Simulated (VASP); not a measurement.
# NaTl (I4_1/amd) in VASP: further runs, part 2 of 2

VASP 6.6.1. The steps go on from the part before.

**3. Electric field gradients, PBEsol (zz strain of +2 %)**

The input, INCAR:

```
PREC = Accurate
ENCUT = 520
EDIFF = 1E-8
ISMEAR = -1
SIGMA = 0.05
LREAL = F
LASPH = T
NELM = 100
ALGO = Normal
ISIF = 2
LWAVE = F
LCHARG = F
GGA = PS
LEFG = T
NBANDS = 28
```

The input, KPOINTS:

```
regular mesh
0
Gamma
  10 10 10
```

The input, POSCAR:

```
NaTl
1.0
    0.0000000000      3.7353000000      3.8100060000
    3.7353000000      0.0000000000      3.8100060000
    3.7353000000      3.7353000000      0.0000000000
Na Tl
2 2
Direct
    0.5000000000      0.5000000000      0.5000000000
    0.7500000000      0.7500000000      0.7500000000
    0.0000000000      0.0000000000      0.0000000000
    0.2500000000      0.2500000000      0.2500000000
```

Potentials or basis: VASP PAW PBE potentials, release 64 (Na_pv, Tl_d).

Started as:

```console
$ cat potpaw_PBE.64/Na_pv/POTCAR potpaw_PBE.64/Tl_d/POTCAR > POTCAR
$ mpirun -np 1 vasp_std > vasp.out
```

OUTCAR:

```text
PREC = Accurate
   ENCUT = 520
   EDIFF = 1E-8
   ISMEAR = -1
   LREAL = F
   LASPH = T
   NELM = 100
   ISIF = 2
   GGA = PS

 ion  position               nearest neighbor table
   1  0.500  0.500  0.500-   4 3.26   4 3.26   4 3.26   4 3.26
   2  0.750  0.750  0.750-   3 3.26   3 3.26   3 3.26   3 3.26
   3  0.000  0.000  0.000-   2 3.26   2 3.26   2 3.26   2 3.26   4 3.26   4 3.26   4 3.26   4 3.26

   4  0.250  0.250  0.250-   3 3.26   3 3.26   3 3.26   1 3.26   3 3.26   1 3.26   1 3.26   1 3.26

  LATTYP: Found a body centered tetragonal cell.
 ALAT       =     5.2825119195
 C/A-ratio  =     1.4424978336

  Lattice vectors:

 A1 = (  -3.7353000000,   0.0000000000,   3.8100060000)
 A2 = (   3.7353000000,   0.0000000000,   3.8100060000)
 A3 = (   0.0000000000,   3.7353000000,  -3.8100060000)

Analysis of symmetry for initial positions (statically):
=====================================================================
 Subroutine PRICEL returns:
 Original cell was already a primitive cell.
[... 949 lines left out ...]
      3.73530      3.73530      3.81001         0.000000      0.000000      0.000000
      5.60295      5.60295      5.71501        -0.000000     -0.000000     -0.000000
      0.00000      0.00000      0.00000        -0.000000      0.000000      0.000000
      1.86765      1.86765      1.90500        -0.000000      0.000000      0.000000
 -----------------------------------------------------------------------------------
    total drift:                               -0.000000      0.000000      0.000000

  FREE ENERGIE OF THE ION-ELECTRON SYSTEM (eV)
  ---------------------------------------------------
  free  energy   TOTEN  =        -8.5894796289 eV

  energy  without entropy=       -8.5790260382  energy(sigma->0) =       -8.58425283

 Electric field gradients (V/A^2)
---------------------------------------------------------------------
 ion       V_xx      V_yy      V_zz      V_xy      V_xz      V_yz
---------------------------------------------------------------------
   1      -0.213    -0.213     0.426    -0.003    -0.002    -0.002
   2      -0.213    -0.213     0.426    -0.003    -0.002    -0.002
   3      -2.329    -2.329     4.658    -0.001    -0.001    -0.001
   4      -2.329    -2.329     4.658    -0.001    -0.001    -0.001
---------------------------------------------------------------------

 Electric field gradients after diagonalization (V/A^2)
 (convention: |V_zz| > |V_xx| > |V_yy|)
----------------------------------------------------------------------
 ion       V_xx      V_yy      V_zz     asymmetry (V_yy - V_xx)/ V_zz
----------------------------------------------------------------------
   1      -0.216    -0.211     0.426       0.012
   2      -0.216    -0.211     0.426       0.012
   3      -2.330    -2.328     4.658       0.000
   4      -2.330    -2.328     4.658       0.000
----------------------------------------------------------------------

           NMR quadrupolar parameters

 Cq : quadrupolar parameter    Cq=e*Q*V_zz/h
 eta: asymmetry parameters     (V_yy - V_xx)/ V_zz
 Q  : nuclear electric quadrupole moment in mb (millibarn)
----------------------------------------------------------------------
 ion       Cq(MHz)       eta       Q (mb)
----------------------------------------------------------------------
   1       0.001       0.012       1.000
   2       0.001       0.012       1.000
   3       0.011       0.000       1.000
   4       0.011       0.000       1.000
----------------------------------------------------------------------
```

stdout:

```text
POSCAR found type information on POSCAR NaTl
 POSCAR found :  2 types and       4 ions
 scaLAPACK will be used
 -----------------------------------------------------------------------------
|                                                                             |
|                                                                             |
|     You enforced a specific xc type in the INCAR file but a different       |
|     I HOPE YOU KNOW WHAT YOU ARE DOING!                                     |
|                                                                             |
 -----------------------------------------------------------------------------

 LDA part: xc-table for (Slater+PW92), standard interpolation
 POSCAR, INCAR and KPOINTS ok, starting setup
 FFT: planning ... GRIDC
 FFT: planning ... GRID_SOFT
 FFT: planning ... GRID
 WAVECAR not read
 entering main loop
ion   1

ion   2

ion   3

ion   4
```

It took 2 min on 1 thread of Intel Xeon 6975P-C (Granite Rapids), shared host; peak memory 0.41 GiB.

What came out:

| Property | Result |
| --- | --- |
| Free energy | -8.5895 eV |
| Pressure | -0.4 GPa |
| Band gap on the k mesh | zero (bands 20 and 21 overlap by 1.18 eV) |
| Largest electric field gradient by atom | Na +0.4; Tl +4.7 V/Å² |

Electric field gradients, principal values (V/Å²):
```csv
atom,least,middle,greatest (by size)
1 Na,-0.211,-0.216,0.426
2 Na,-0.211,-0.216,0.426
3 Tl,-2.328,-2.330,4.658
4 Tl,-2.328,-2.330,4.658
```

Caveat: the cell differs from its parent crystal (zz strain of +2 %); without QUAD_EFG the Cq values of the log hold for a quadrupole moment of 1 mb, not for the nuclei; the PAW data sets were made with another functional, which shifts forces and pressure a little; spin-orbit coupling is left out, which moves the levels of the heavy elements.

**4. Electric field gradients, PBEsol (equal xx and yy strain of -2 %)**

The input, INCAR:

```
SYSTEM = NaTl
  ALGO = Normal
  EDIFF = 1E-8
  ENCUT = 520
  GGA = PS
  ISIF = 2
  ISMEAR = -1
  LASPH = .TRUE.
  LCHARG = .FALSE.
  LEFG = .TRUE.
  LREAL = .FALSE.
  LWAVE = .FALSE.
  NBANDS = 28
  NELM = 80
  PREC = Accurate
  SIGMA = 0.05
```

The input, KPOINTS:

```
k-points
0
G
  10 10 10
  0 0 0
```

The input, POSCAR:

```
NaTl
1.0
    0.0000000000      3.6605940000      3.7353000000
    3.6605940000      0.0000000000      3.7353000000
    3.6605940000      3.6605940000      0.0000000000
Na Tl
2 2
Direct
    0.5000000000      0.5000000000      0.5000000000
    0.7500000000      0.7500000000      0.7500000000
    0.0000000000      0.0000000000      0.0000000000
    0.2500000000      0.2500000000      0.2500000000
```

Potentials or basis: VASP PAW PBE potentials, release 64 (Na_pv, Tl_d).

Started as:

```console
$ cat potpaw_PBE.64/Na_pv/POTCAR potpaw_PBE.64/Tl_d/POTCAR > POTCAR
$ mpirun -np 1 vasp_std > vasp.out
```

OUTCAR:

```text
SYSTEM = NaTl
   EDIFF = 1E-8
   ENCUT = 520
   GGA = PS
   ISIF = 2
   ISMEAR = -1
   LASPH = .TRUE.
   LREAL = .FALSE.
   NELM = 80
   PREC = Accurate

 ion  position               nearest neighbor table
   1  0.500  0.500  0.500-   4 3.19   4 3.19   4 3.19   4 3.19
   2  0.750  0.750  0.750-   3 3.19   3 3.19   3 3.19   3 3.19
   3  0.000  0.000  0.000-   2 3.19   2 3.19   2 3.19   2 3.19   4 3.19   4 3.19   4 3.19   4 3.19

   4  0.250  0.250  0.250-   3 3.19   3 3.19   3 3.19   1 3.19   3 3.19   1 3.19   1 3.19   1 3.19

  LATTYP: Found a body centered tetragonal cell.
 ALAT       =     5.1768616811
 C/A-ratio  =     1.4430750636
[... 975 lines left out ...]
 ion       V_xx      V_yy      V_zz      V_xy      V_xz      V_yz
---------------------------------------------------------------------
   1      -0.255    -0.255     0.510     0.001     0.000     0.000
   2      -0.255    -0.255     0.510     0.001     0.000     0.000
   3      -3.726    -3.726     7.452    -0.002    -0.001    -0.001
   4      -3.726    -3.726     7.452    -0.002    -0.001    -0.001
---------------------------------------------------------------------

 Electric field gradients after diagonalization (V/A^2)
 (convention: |V_zz| > |V_xx| > |V_yy|)
----------------------------------------------------------------------
 ion       V_xx      V_yy      V_zz     asymmetry (V_yy - V_xx)/ V_zz
----------------------------------------------------------------------
   1      -0.256    -0.254     0.510       0.005
   2      -0.256    -0.254     0.510       0.005
   3      -3.728    -3.725     7.452       0.000
   4      -3.728    -3.725     7.452       0.000
----------------------------------------------------------------------

           NMR quadrupolar parameters

 Cq : quadrupolar parameter    Cq=e*Q*V_zz/h
 eta: asymmetry parameters     (V_yy - V_xx)/ V_zz
 Q  : nuclear electric quadrupole moment in mb (millibarn)
----------------------------------------------------------------------
 ion       Cq(MHz)       eta       Q (mb)
----------------------------------------------------------------------
   1       0.001       0.005       1.000
   2       0.001       0.005       1.000
   3       0.018       0.000       1.000
   4       0.018       0.000       1.000
----------------------------------------------------------------------
```

stdout:

```text
POSCAR found type information on POSCAR NaTl
 POSCAR found :  2 types and       4 ions
 scaLAPACK will be used
 -----------------------------------------------------------------------------
|                                                                             |
|                                                                             |
|     You enforced a specific xc type in the INCAR file but a different       |
|     I HOPE YOU KNOW WHAT YOU ARE DOING!                                     |
|                                                                             |
 -----------------------------------------------------------------------------

 LDA part: xc-table for (Slater+PW92), standard interpolation
 POSCAR, INCAR and KPOINTS ok, starting setup
 FFT: planning ... GRIDC
 FFT: planning ... GRID_SOFT
 FFT: planning ... GRID
 WAVECAR not read
 entering main loop
ion   1

ion   2

ion   3

ion   4
```

Wall time 1.7 min (1 thread of Intel Xeon 6975P-C (Granite Rapids), shared host); peak memory 0.4 GiB.

Results:

| Quantity | Value |
| --- | --- |
| Free energy | -8.5742 eV |
| Pressure | 1.1 GPa |
| Band gap on the k mesh | zero (bands 20 and 21 overlap by 1.21 eV) |
| Largest electric field gradient by atom | Na +0.5; Tl +7.5 V/Å² |

Stress tensor (GPa, compression positive):
```
1.17 0.00 0.00
0.00 1.17 0.00
0.00 0.00 1.03
```

Electric field gradients, principal values (V/Å²):
| atom | least | middle | greatest (by size) |
| --- | --- | --- | --- |
| 1 Na | -0.254 | -0.256 | 0.510 |
| 2 Na | -0.254 | -0.256 | 0.510 |
| 3 Tl | -3.725 | -3.728 | 7.452 |
| 4 Tl | -3.725 | -3.728 | 7.452 |

Caveat: the cell differs from its parent crystal (equal xx and yy strain of -2 %); without QUAD_EFG the Cq values of the log hold for a quadrupole moment of 1 mb, not for the nuclei; the PAW data sets were made with another functional, which shifts forces and pressure a little; spin-orbit coupling is left out, which moves the levels of the heavy elements.
